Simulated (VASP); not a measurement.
Wanted: the native input for a VASP 6.6.1 run.

| Property | Result |
| --- | --- |
| Task | single point |
| Functional | PBE |
| Potentials or basis | VASP PAW PBE potentials, release 64 (Al, In_d, Sb) |
| Cutoff | 520 eV |
| k mesh | 8 × 8 × 6 |
| Occupations | gaussian, width 0.03 eV |
| Spin | no spin polarisation |
| Dipole correction | no |
| Further INCAR settings | ALGO = Fast; EDIFF = 1e-06; NBANDS = 21 |

The structure of AlInSb2 lies in POSCAR:

```
AlInSb2
1.0
    4.7652000000      0.0000000000      0.0000000000
    0.0000000000      4.7652000000      0.0000000000
    0.0000000000      0.0000000000      7.2024000000
Al In Sb
1 1 2
Direct
    0.0000000000      0.0000000000      0.0000000000
    0.5000000000      0.5000000000      0.5000000000
    0.0000000000      0.5000000000      0.2323865169
    0.5000000000      0.0000000000      0.7676134831
```

The cell comes from a database or a generator and needn't be the stable form of this composition.

One way to write it, as run:

INCAR

```
ALGO     = Fast           # electronic algorithm
EDIFF    = 1E-6           # SCF threshold, eV
ENCUT    = 520            # plane-wave cutoff, eV
GGA      = PE             # functional
ISIF     = 2              # what is computed and relaxed
ISMEAR   = 0              # smearing method
LASPH    = T              # aspherical terms in the spheres
LCHARG   = F              # write CHGCAR
LREAL    = F              # projectors in reciprocal space
LWAVE    = F              # write WAVECAR
NBANDS   = 21             # bands
NELM     = 100            # most SCF steps
PREC     = Accurate       # precision mode
SIGMA    = 0.03           # smearing width, eV
```

KPOINTS

```
k-points
0
Gamma
  8 8 6
```

Potentials or basis: VASP PAW PBE potentials, release 64 (Al, In_d, Sb).

The run is started by

```bash
$ cat potpaw_PBE.64/Al/POTCAR potpaw_PBE.64/In_d/POTCAR potpaw_PBE.64/Sb/POTCAR > POTCAR
$ mpirun -np 1 vasp_std > vasp.out
```

It gave:

- Pressure: -5.4 GPa
- Largest force: 0.018 eV/Å
- Band gap on the k mesh: none (metal or under the smearing width)

It took 2.5 min on 1 thread of Intel(R) Xeon(R) Platinum 8488C (Sapphire Rapids) (shared host), peak memory 0.4 GiB.
